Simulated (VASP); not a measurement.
# Mn3O4 (Hausmannite) with PBEsol + U: from relaxation to properties, part 3 of 6

What structure and properties does PBEsol + U give Mn3O4 (Hausmannite), and how near are they to the measured ones? The start is a cell from a database of measured crystal structures.

VASP 6.6.1; PBEsol, DFT+U (Mn d 4 eV), spin-polarised from a ferromagnetic start; plane waves and PAW (Mn_pv, O).

Still holding for the runs below: The magnetic state follows from one typed start and may not be the lowest.

So far, gap on the k-mesh (eV): step 2 (full relaxation (PBEsol + U)) 0.661. The relaxed cell has a = 5.826, c = 9.414 Å (conventional setting).

### 3. Second relaxation

The basis stayed that of the start cell while the cell moved. A rerun from the cell reached resets it; the error of the finite cutoff stays.

File INCAR:

```
SYSTEM = Mn3O4
PREC = Accurate
ENCUT = 520
EDIFF = 1E-06
NELM = 100
ISMEAR = 0
SIGMA = 0.05
LREAL = .FALSE.
ALGO = Normal
GGA = PS
NBANDS = 99
ISPIN = 2
MAGMOM = 4 4 4 4 4 4 0 0 0 0 0 0 0 0
LDAU = .TRUE.
LDAUTYPE = 2
LDAUL = 2 -1
LDAUU = 4 0
LDAUJ = 0 0
LDAUPRINT = 1
LASPH = .TRUE.
LMAXMIX = 4
LORBIT = 11
LWAVE = .FALSE.
LCHARG = .FALSE.
KPAR = 8
IBRION = 2
NSW = 60
ISIF = 3
EDIFFG = -0.01
```

File POSCAR:

```
Mn3O4
1.0
   -2.9131705325      2.9131705325      4.7069002559
    2.9131705325     -2.9131705325      4.7069002559
    2.9131705325      2.9131705325     -4.7069002559
Mn O
6 8
Direct
    0.0000000000      0.0000000000      0.0000000000
    0.7500000000      0.2500000000      0.5000000000
    0.8750000000      0.6250000000      0.2500000000
    0.3750000000      0.6250000000      0.2500000000
    0.3750000000      0.6250000000      0.7500000000
    0.3750000000      0.1250000000      0.7500000000
    0.6067320999      0.3836921715      0.2230399284
    0.1336921715      0.4106522430      0.2769600716
    0.1606522430      0.3836921715      0.7769600716
    0.1336921715      0.8567320999      0.7230399284
    0.1432679001      0.8663078285      0.2769600716
    0.6163078285      0.3932679001      0.7769600716
    0.5893477570      0.8663078285      0.7230399284
    0.6163078285      0.8393477570      0.2230399284
```

File KPOINTS:

```
Automatic mesh
0
Gamma
7 7 7
0 0 0
```

Potentials, in the order of the species: Mn_pv and O (PBE family, release 64).

Command:

```sh
> mpirun -np 8 vasp_std
```

What it wrote:

```text
[banner, memory and clock lines left out]
running    8 mpi-ranks, on    1 nodes
 distrk:  each k-point on    1 cores,    8 groups
 distr:  one band on    1 cores,    1 groups

 POSCAR found type information on POSCAR MnO
 POSCAR found :  2 types and      14 ions
 [... a notice as in an earlier step ...]

 [... a notice as in an earlier step ...]

 LDA part: xc-table for (Slater+PW92), standard interpolation
 POSCAR, INCAR and KPOINTS ok, starting setup
 FFT: planning ... GRIDC
 FFT: planning ... GRID_SOFT
 FFT: planning ... GRID
 WAVECAR not read
 entering main loop
       N       E                     dE             d eps       ncg     rms          rms(c)
DAV:   1     0.178454920489E+04    0.17845E+04   -0.64764E+04 16184   0.155E+03
DAV:   2     0.103828574044E+03   -0.16807E+04   -0.15235E+04 15856   0.474E+02
DAV:   3    -0.117215403158E+03   -0.22104E+03   -0.21116E+03 16987   0.182E+02
DAV:   4    -0.125746500168E+03   -0.85311E+01   -0.84465E+01 17647   0.366E+01
DAV:   5    -0.125822878071E+03   -0.76378E-01   -0.76331E-01 17106   0.382E+00    0.485E+01
DAV:   6    -0.109955291835E+03    0.15868E+02   -0.87339E+01 19407   0.626E+01    0.427E+01
DAV:   7    -0.111719439427E+03   -0.17641E+01   -0.16744E+01 16793   0.298E+01    0.262E+01
DAV:   8    -0.111849796040E+03   -0.13036E+00   -0.25147E+00 17363   0.674E+00    0.161E+01
DAV:   9    -0.111746608133E+03    0.10319E+00   -0.31615E-01 17132   0.499E+00    0.325E+00
DAV:  10    -0.111751534705E+03   -0.49266E-02   -0.18382E-01 17784   0.397E+00    0.120E+00
DAV:  11    -0.111753592526E+03   -0.20578E-02   -0.13641E-02 17068   0.520E-01    0.519E-01
DAV:  12    -0.111753818322E+03   -0.22580E-03   -0.15146E-03 17728   0.244E-01    0.299E-01
DAV:  13    -0.111754083856E+03   -0.26553E-03   -0.46928E-04 16568   0.145E-01    0.951E-02
DAV:  14    -0.111754133607E+03   -0.49751E-04   -0.11129E-04 16610   0.625E-02    0.339E-02
DAV:  15    -0.111754141020E+03   -0.74130E-05   -0.15249E-05 16459   0.238E-02    0.115E-02
DAV:  16    -0.111754141657E+03   -0.63687E-06   -0.18656E-06 13839   0.102E-02
   1 F= -.11175414E+03 E0= -.11175414E+03  d E =-.111754E+03  mag=    26.0000
 curvature:   0.00 expect dE= 0.000E+00 dE for cont linesearch  0.000E+00
 trial: gam= 0.00000 g(F)=  0.210E-04 g(S)=  0.817E-05 ort = 0.000E+00 (trialstep = 0.100E+01)
 search vector abs. value=  0.292E-04
 reached required accuracy - stopping structural energy minimisation
```

Run time: 4.8 min. Hardware: 8 MPI ranks of Intel Xeon Platinum 8375C at 2.90GHz (Ice Lake), shared host; peak memory 7.5 GiB; 36 min of CPU time.

Parts of OUTCAR (step 3):

```text
  LATTYP: Found a body centered tetragonal cell.
 ALAT       =     5.8263410650
 C/A-ratio  =     1.6157311092

 Found     40 irreducible k-points:

   ENCUT  =  520.0 eV  38.22 Ry    6.18 a.u.  11.63 11.63 11.63*2*pi/ulx,y,z

   NELECT =     126.0000    total number of electrons

atom =   1  type =  1  l = 2

 onsite density matrix

spin component  1

  0.9371  0.0000  0.0000  0.0000  0.0000
  0.0000  0.9365  0.0000  0.0000 -0.0000
  0.0000  0.0000  0.9436 -0.0000  0.0000
  0.0000  0.0000 -0.0000  0.9365  0.0000
  0.0000 -0.0000  0.0000  0.0000  0.9537

spin component  2

  0.0194 -0.0000  0.0000 -0.0000  0.0000
 -0.0000  0.0651 -0.0000  0.0000  0.0000
  0.0000 -0.0000  0.0235 -0.0000  0.0000
 -0.0000  0.0000 -0.0000  0.0651 -0.0000
  0.0000  0.0000  0.0000 -0.0000  0.0567

 occupancies and eigenvectors

  o =  0.0194  v =  0.0000  0.0000  0.0000  0.0000  0.0000  1.0000  0.0000  0.0000  0.0000  0.0000      0.0000  0.0000  0.0000  0.0000  0.0000  0.0000  0.0000  0.0000  0.0000  0.0000
  o =  0.0235  v =  0.0000  0.0000  0.0000  0.0000  0.0000  0.0000 -0.0000  1.0000 -0.0000 -0.0000      0.0000  0.0000  0.0000  0.0000  0.0000  0.0000  0.0000  0.0000  0.0000  0.0000
  o =  0.0567  v =  0.0000  0.0000  0.0000  0.0000  0.0000  0.0000 -0.0000  0.0000  0.0000  1.0000      0.0000  0.0000  0.0000  0.0000  0.0000  0.0000  0.0000  0.0000  0.0000  0.0000
  o =  0.0651  v =  0.0000  0.0000  0.0000  0.0000  0.0000  0.0000  0.9961  0.0000 -0.0885  0.0000      0.0000  0.0000  0.0000  0.0000  0.0000  0.0000  0.0000  0.0000  0.0000  0.0000
  o =  0.0651  v =  0.0000  0.0000  0.0000  0.0000  0.0000  0.0000 -0.0885 -0.0000 -0.9961  0.0000      0.0000  0.0000  0.0000  0.0000  0.0000  0.0000  0.0000  0.0000  0.0000  0.0000
  o =  0.9365  v =  0.0000 -0.9957 -0.0000  0.0922 -0.0000  0.0000  0.0000  0.0000  0.0000  0.0000      0.0000  0.0000  0.0000  0.0000  0.0000  0.0000  0.0000  0.0000  0.0000  0.0000
  o =  0.9365  v =  0.0000 -0.0922  0.0000 -0.9957 -0.0000  0.0000  0.0000  0.0000  0.0000  0.0000      0.0000  0.0000  0.0000  0.0000  0.0000  0.0000  0.0000  0.0000  0.0000  0.0000
  o =  0.9371  v =  1.0000  0.0000  0.0000  0.0000  0.0000  0.0000  0.0000  0.0000  0.0000  0.0000      0.0000  0.0000  0.0000  0.0000  0.0000  0.0000  0.0000  0.0000  0.0000  0.0000
  o =  0.9436  v =  0.0000  0.0000 -1.0000 -0.0000  0.0000  0.0000  0.0000  0.0000  0.0000  0.0000      0.0000  0.0000  0.0000  0.0000  0.0000  0.0000  0.0000  0.0000  0.0000  0.0000
  o =  0.9537  v =  0.0000 -0.0000  0.0000  0.0000  1.0000  0.0000  0.0000  0.0000  0.0000  0.0000      0.0000  0.0000  0.0000  0.0000  0.0000  0.0000  0.0000  0.0000  0.0000  0.0000

atom =   2  type =  1  l = 2

 onsite density matrix

spin component  1

  0.9371  0.0000 -0.0000 -0.0000 -0.0000
  0.0000  0.9365  0.0000  0.0000 -0.0000
 -0.0000  0.0000  0.9436 -0.0000  0.0000
 -0.0000  0.0000 -0.0000  0.9365  0.0000
 -0.0000 -0.0000  0.0000  0.0000  0.9537

spin component  2

  0.0194 -0.0000  0.0000 -0.0000  0.0000
 -0.0000  0.0651 -0.0000 -0.0000  0.0000
  0.0000 -0.0000  0.0235 -0.0000  0.0000
 -0.0000 -0.0000 -0.0000  0.0651 -0.0000
  0.0000  0.0000  0.0000 -0.0000  0.0567

 occupancies and eigenvectors

  o =  0.0194  v =  0.0000  0.0000  0.0000  0.0000  0.0000  1.0000  0.0000  0.0000  0.0000  0.0000      0.0000  0.0000  0.0000  0.0000  0.0000  0.0000  0.0000  0.0000  0.0000  0.0000
  o =  0.0235  v =  0.0000  0.0000  0.0000  0.0000  0.0000  0.0000 -0.0000  1.0000  0.0000 -0.0000      0.0000  0.0000  0.0000  0.0000  0.0000  0.0000  0.0000  0.0000  0.0000  0.0000
  o =  0.0567  v =  0.0000  0.0000  0.0000  0.0000  0.0000  0.0000  0.0000 -0.0000 -0.0000 -1.0000      0.0000  0.0000  0.0000  0.0000  0.0000  0.0000  0.0000  0.0000  0.0000  0.0000
  o =  0.0651  v =  0.0000  0.0000  0.0000  0.0000  0.0000  0.0000  0.7817  0.0000 -0.6237  0.0000      0.0000  0.0000  0.0000  0.0000  0.0000  0.0000  0.0000  0.0000  0.0000  0.0000
  o =  0.0651  v =  0.0000  0.0000  0.0000  0.0000  0.0000  0.0000 -0.6237 -0.0000 -0.7817  0.0000      0.0000  0.0000  0.0000  0.0000  0.0000  0.0000  0.0000  0.0000  0.0000  0.0000
  o =  0.9365  v =  0.0000 -0.8093 -0.0000  0.5873 -0.0000  0.0000  0.0000  0.0000  0.0000  0.0000      0.0000  0.0000  0.0000  0.0000  0.0000  0.0000  0.0000  0.0000  0.0000  0.0000
  o =  0.9365  v =  0.0000  0.5873 -0.0000  0.8093  0.0000  0.0000  0.0000  0.0000  0.0000  0.0000      0.0000  0.0000  0.0000  0.0000  0.0000  0.0000  0.0000  0.0000  0.0000  0.0000
  o =  0.9371  v =  1.0000  0.0000  0.0000  0.0000  0.0000  0.0000  0.0000  0.0000  0.0000  0.0000      0.0000  0.0000  0.0000  0.0000  0.0000  0.0000  0.0000  0.0000  0.0000  0.0000
  o =  0.9436  v =  0.0000 -0.0000  1.0000  0.0000  0.0000  0.0000  0.0000  0.0000  0.0000  0.0000      0.0000  0.0000  0.0000  0.0000  0.0000  0.0000  0.0000  0.0000  0.0000  0.0000
  o =  0.9537  v =  0.0000  0.0000  0.0000  0.0000 -1.0000  0.0000  0.0000  0.0000  0.0000  0.0000      0.0000  0.0000  0.0000  0.0000  0.0000  0.0000  0.0000  0.0000  0.0000  0.0000

atom =   3  type =  1  l = 2

 onsite density matrix

spin component  1

  0.5182  0.0000  0.0000 -0.0141  0.0000
  0.0000  0.9547  0.0019  0.0000  0.0006
  0.0000  0.0019  0.9797  0.0000  0.0018
 -0.0141  0.0000  0.0000  0.9526  0.0000
  0.0000  0.0006  0.0018  0.0000  0.9637

spin component  2

  0.2435  0.0000 -0.0000  0.0085 -0.0000
[...]
o =  0.0423  v =  0.0000  0.0000  0.0000  0.0000  0.0000  0.0000  0.0000  0.0214 -0.9980 -0.0603      0.0000  0.0000  0.0000  0.0000  0.0000  0.0000  0.0000  0.0000  0.0000  0.0000
  o =  0.0542  v =  0.0000  0.0000  0.0000  0.0000  0.0000  0.0000 -0.0000  0.1440 -0.0566  0.9880      0.0000  0.0000  0.0000  0.0000  0.0000  0.0000  0.0000  0.0000  0.0000  0.0000
  o =  0.1172  v =  0.0000  0.0000  0.0000  0.0000  0.0000  0.0000  0.0000  0.9893  0.0298 -0.1425      0.0000  0.0000  0.0000  0.0000  0.0000  0.0000  0.0000  0.0000  0.0000  0.0000
  o =  0.2438  v =  0.0000  0.0000  0.0000  0.0000  0.0000 -0.9992 -0.0412  0.0000 -0.0000 -0.0000      0.0000  0.0000  0.0000  0.0000  0.0000  0.0000  0.0000  0.0000  0.0000  0.0000
  o =  0.5178  v = -0.9995 -0.0324  0.0000  0.0000 -0.0000  0.0000  0.0000  0.0000  0.0000  0.0000      0.0000  0.0000  0.0000  0.0000  0.0000  0.0000  0.0000  0.0000  0.0000  0.0000
  o =  0.9531  v =  0.0324 -0.9995  0.0000  0.0000 -0.0000  0.0000  0.0000  0.0000  0.0000  0.0000      0.0000  0.0000  0.0000  0.0000  0.0000  0.0000  0.0000  0.0000  0.0000  0.0000
  o =  0.9546  v =  0.0000  0.0000 -0.0732  0.9962  0.0477  0.0000  0.0000  0.0000  0.0000  0.0000      0.0000  0.0000  0.0000  0.0000  0.0000  0.0000  0.0000  0.0000  0.0000  0.0000
  o =  0.9635  v =  0.0000 -0.0000 -0.1172  0.0389 -0.9923  0.0000  0.0000  0.0000  0.0000  0.0000      0.0000  0.0000  0.0000  0.0000  0.0000  0.0000  0.0000  0.0000  0.0000  0.0000
  o =  0.9801  v =  0.0000  0.0000  0.9904  0.0783 -0.1139  0.0000  0.0000  0.0000  0.0000  0.0000      0.0000  0.0000  0.0000  0.0000  0.0000  0.0000  0.0000  0.0000  0.0000  0.0000

 E-fermi :   5.4611

 spin component 1
 k-point     1 :       0.0000    0.0000    0.0000
  band No.  band energies     occupation
    ...
     72       4.3142      1.00000
     73       4.8248      1.00000
     74       4.8248      1.00000
     75       4.8484      1.00000
     76       5.0816      1.00000
     77       6.5689      0.00000
     78       6.5689      0.00000
     79       6.7868      0.00000
     80       6.9319      0.00000
     81       7.3673      0.00000
    ...

 k-point     2 :       0.1429    0.0000    0.0000
  band No.  band energies     occupation
    ...
     72       4.2824      1.00000
     73       4.7344      1.00000
     74       4.7568      1.00000
     75       4.8349      1.00000
     76       5.0294      1.00000
     77       6.4784      0.00000
     78       6.5256      0.00000
     79       6.7002      0.00000
     80       6.8847      0.00000
     81       7.6735      0.00000
    ...

 k-point     3 :       0.2857    0.0000    0.0000
  band No.  band energies     occupation
    ...
     72       4.1758      1.00000
     73       4.4772      1.00000
     74       4.5840      1.00000
     75       4.7105      1.00000
     76       4.9947      1.00000
     77       6.2787      0.00000
     78       6.4152      0.00000
     79       6.4704      0.00000
     80       6.8405      0.00000
     81       8.3945      0.00000
    ...

 k-point     4 :       0.4286    0.0000    0.0000
  band No.  band energies     occupation
    ...
     72       3.9433      1.00000
     73       4.2811      1.00000
     74       4.4205      1.00000
     75       4.5312      1.00000
     76       5.0000      1.00000
     77       6.1200      0.00000
     78       6.3035      0.00000
     79       6.3062      0.00000
     80       6.8183      0.00000
     81       9.2227      0.00000
    ...

  Total        0.0328727      0.0328727     -0.0144367      0.0000000     -0.0000000      0.0000000
  in kB        0.3296247      0.3296247     -0.1447613      0.0000000     -0.0000000      0.0000000
  external PRESSURE =       0.1714960 kB  Pullay stress =       0.0000000 kB

 POSITION                                       TOTAL-FORCE (eV/Angst)
 -----------------------------------------------------------------------------------
      0.00000      0.00000      0.00000        -0.000000      0.000000      0.000000
      0.00000      2.91317      2.35345        -0.000000      0.000000      0.000000
      0.00000      1.45659      5.88363        -0.000000      0.000000      0.000000
      1.45659     -0.00000      3.53018        -0.000000      0.000000      0.000000
      2.91317      1.45659      1.17673        -0.000000      0.000000      0.000000
      1.45659      2.91317     -1.17673        -0.000000      0.000000      0.000000
      0.00000      1.29951      3.61200        -0.000000      0.003315     -0.006595
      1.61366      0.00000      1.25855        -0.003315      0.000000     -0.006595
      2.91317      1.61366     -1.09490         0.000000     -0.003315     -0.006595
      4.21268      0.00000      1.25855         0.003315     -0.000000     -0.006595
      2.91317     -1.29951      3.44835        -0.000000     -0.003315      0.006595
      1.61366      2.91317      1.09490        -0.003315      0.000000      0.006595
      2.91317      1.29951      3.44835        -0.000000      0.003315      0.006595
      1.29951     -0.00000      5.80180         0.003315     -0.000000      0.006595
 -----------------------------------------------------------------------------------
    total drift:                                0.000000     -0.000000      0.000000

  FREE ENERGIE OF THE ION-ELECTRON SYSTEM (eV)
  ---------------------------------------------------
  free  energy   TOTEN  =      -111.7541416568 eV

  energy  without entropy=     -111.7541416568  energy(sigma->0) =     -111.75414166

 total charge
# of ion       s       p       d       tot
------------------------------------------
    1        0.235   6.224   4.916  11.375
    2        0.235   6.224   4.916  11.375
    3        0.298   6.332   4.838  11.467
    4        0.298   6.332   4.838  11.467
    5        0.298   6.332   4.838  11.467
    6        0.298   6.332   4.838  11.467
    7        1.554   3.461   0.000   5.015
    8        1.554   3.461   0.000   5.015
    9        1.554   3.461   0.000   5.015
   10        1.554   3.461   0.000   5.015
   11        1.554   3.461   0.000   5.015
   12        1.554   3.461   0.000   5.015
   13        1.554   3.461   0.000   5.015
   14        1.554   3.461   0.000   5.015
--------------------------------------------------
tot         14.095  65.460  29.184 108.739

[... 7 parts as in an earlier step ...]

[... 11 further parts left out ...]
```

CONTCAR:

```
Mn3O4
   1.00000000000000
    -2.9131705325000001    2.9131705325000001    4.7069002558999999
     2.9131705325000001   -2.9131705325000001    4.7069002558999999
     2.9131705325000001    2.9131705325000001   -4.7069002558999999
  Mn              O
     6     8
Direct
     0.0000000000000000    0.0000000000000000    0.0000000000000000
     0.7500000000000000    0.2500000000000000    0.5000000000000000
     0.8750000000000000    0.6250000000000000    0.2500000000000000
     0.3750000000000000    0.6250000000000000    0.2500000000000000
     0.3750000000000000    0.6250000000000000    0.7500000000000000
     0.3750000000000000    0.1250000000000000    0.7500000000000000
     0.6067320999000003    0.3836921715000017    0.2230399283999986
     0.1336921715000017    0.4106522430000012    0.2769600716000014
     0.1606522430000012    0.3836921715000017    0.7769600716000014
     0.1336921715000017    0.8567320999000003    0.7230399283999986
     0.1432679000999997    0.8663078284999983    0.2769600716000014
     0.6163078284999983    0.3932679000999997    0.7769600716000014
     0.5893477569999988    0.8663078284999983    0.7230399283999986
     0.6163078284999983    0.8393477569999988    0.2230399283999986
```

Little changed from the start: no atom moved by 0.005 Å and no cell edge by 0.1 %.

This step gave:

```yaml
free_energy_toten: -111.7541 eV
pressure: 0.01715 GPa
scf_cycles_over_all_ionic_steps: 16
least_direct_gap_on_the_k_mesh: 0.9286 eV
```

It ends with a largest force of 0.007 eV/Å and a pressure of 0.02 GPa. The volume moved by under 0.01 %: the run met its threshold at the first step.

### 4. Single point with fields (PBEsol + U)

A single point on the relaxed cell gives a clean self-consistent state, with density, ELF and potential written out.

Changes to INCAR since step 3:

```diff
@@ -23,7 +23,5 @@
 LWAVE = .FALSE.
-LCHARG = .FALSE.
-KPAR = 8
-IBRION = 2
-NSW = 60
-ISIF = 3
-EDIFFG = -0.01
+LCHARG = .TRUE.
+ISIF = 2
+LELF = .TRUE.
+LVHAR = .TRUE.
```

POSCAR is that of step 3.

KPOINTS is that of step 3.

Command:

```sh
> mpirun -np 8 vasp_std
```

What it wrote:

```text
[banner, memory and clock lines left out]
running    8 mpi-ranks, on    1 nodes
 distrk:  each k-point on    8 cores,    1 groups
 distr:  one band on    1 cores,    8 groups

 POSCAR found type information on POSCAR MnO
 POSCAR found :  2 types and      14 ions
 [... a notice as in an earlier step ...]

 [... a notice as in an earlier step ...]

 LDA part: xc-table for (Slater+PW92), standard interpolation
|                                                                             |
|           W    W    AA    RRRRR   N    N  II  N    N   GGGG   !!!           |
|           W    W   A  A   R    R  NN   N  II  NN   N  G    G  !!!           |
|           W    W  A    A  R    R  N N  N  II  N N  N  G       !!!           |
|           W WW W  AAAAAA  RRRRR   N  N N  II  N  N N  G  GGG   !            |
|           WW  WW  A    A  R   R   N   NN  II  N   NN  G    G                |
|           W    W  A    A  R    R  N    N  II  N    N   GGGG   !!!           |
|                                                                             |
|     The number of bands has been changed from the values supplied in        |
|     The orbitals not found in the WAVECAR file will be initialized with     |
|     random numbers, which is usually adequate. For correlated               |
|     calculations, however, you should redo the groundstate calculation.     |
|     I found NBANDS = 99. Now, NBANDS = 104.                                 |
|                                                                             |

 POSCAR, INCAR and KPOINTS ok, starting setup
 FFT: planning ... GRIDC
 FFT: planning ... GRID_SOFT
 FFT: planning ... GRID
 WAVECAR not read
 entering main loop
       N       E                     dE             d eps       ncg     rms          rms(c)
DAV:   1     0.176979911427E+04    0.17698E+04   -0.63847E+04 16976   0.147E+03
DAV:   2     0.971019762662E+02   -0.16727E+04   -0.15115E+04 16640   0.455E+02
DAV:   3    -0.118125384874E+03   -0.21523E+03   -0.20528E+03 17864   0.175E+02
DAV:   4    -0.125760545353E+03   -0.76352E+01   -0.75698E+01 18488   0.340E+01
DAV:   5    -0.125823025444E+03   -0.62480E-01   -0.62468E-01 17816   0.333E+00    0.485E+01
DAV:   6    -0.110035508613E+03    0.15788E+02   -0.75896E+01 20680   0.596E+01    0.430E+01
DAV:   7    -0.111735570619E+03   -0.17001E+01   -0.15735E+01 17592   0.285E+01    0.262E+01
DAV:   8    -0.111847520459E+03   -0.11195E+00   -0.23324E+00 18328   0.638E+00    0.161E+01
DAV:   9    -0.111743953219E+03    0.10357E+00   -0.28358E-01 17832   0.459E+00    0.326E+00
DAV:  10    -0.111751489289E+03   -0.75361E-02   -0.17094E-01 18616   0.371E+00    0.115E+00
DAV:  11    -0.111753537038E+03   -0.20477E-02   -0.12939E-02 17976   0.490E-01    0.499E-01
DAV:  12    -0.111753816044E+03   -0.27901E-03   -0.13462E-03 18376   0.214E-01    0.292E-01
DAV:  13    -0.111754082763E+03   -0.26672E-03   -0.43285E-04 17680   0.132E-01    0.916E-02
DAV:  14    -0.111754133334E+03   -0.50572E-04   -0.92946E-05 17680   0.526E-02    0.303E-02
DAV:  15    -0.111754140884E+03   -0.75500E-05   -0.12800E-05 16704   0.209E-02    0.119E-02
DAV:  16    -0.111754141538E+03   -0.65345E-06   -0.16032E-06 14368   0.967E-03
   1 F= -.11175414E+03 E0= -.11175414E+03  d E =-.119594E-15  mag=    26.0000
```

The job ended after 6 min (8 MPI ranks; peak memory 2.1 GiB).

[end of part 3 of 6]

[Lines on the potential files, build, host, timing and source positions are cut from VASP's logs without a mark.]

[Logs are printed without paths, hosts, clocks, repeated set-up lines and the standing remarks that a program may print on its own settings, such as how far it seeks lower states.]

[Hosts, paths, dates, database ids (printed as entryN), source tags and the programs' standing remarks are cut or masked in the printed files.]

[A measured line is paired with the nearest computed mode of its activity, which favours agreement.]

[In band tables of VASP the shares of atoms and orbitals are scaled to a sum of 1 inside the atoms' spheres.]
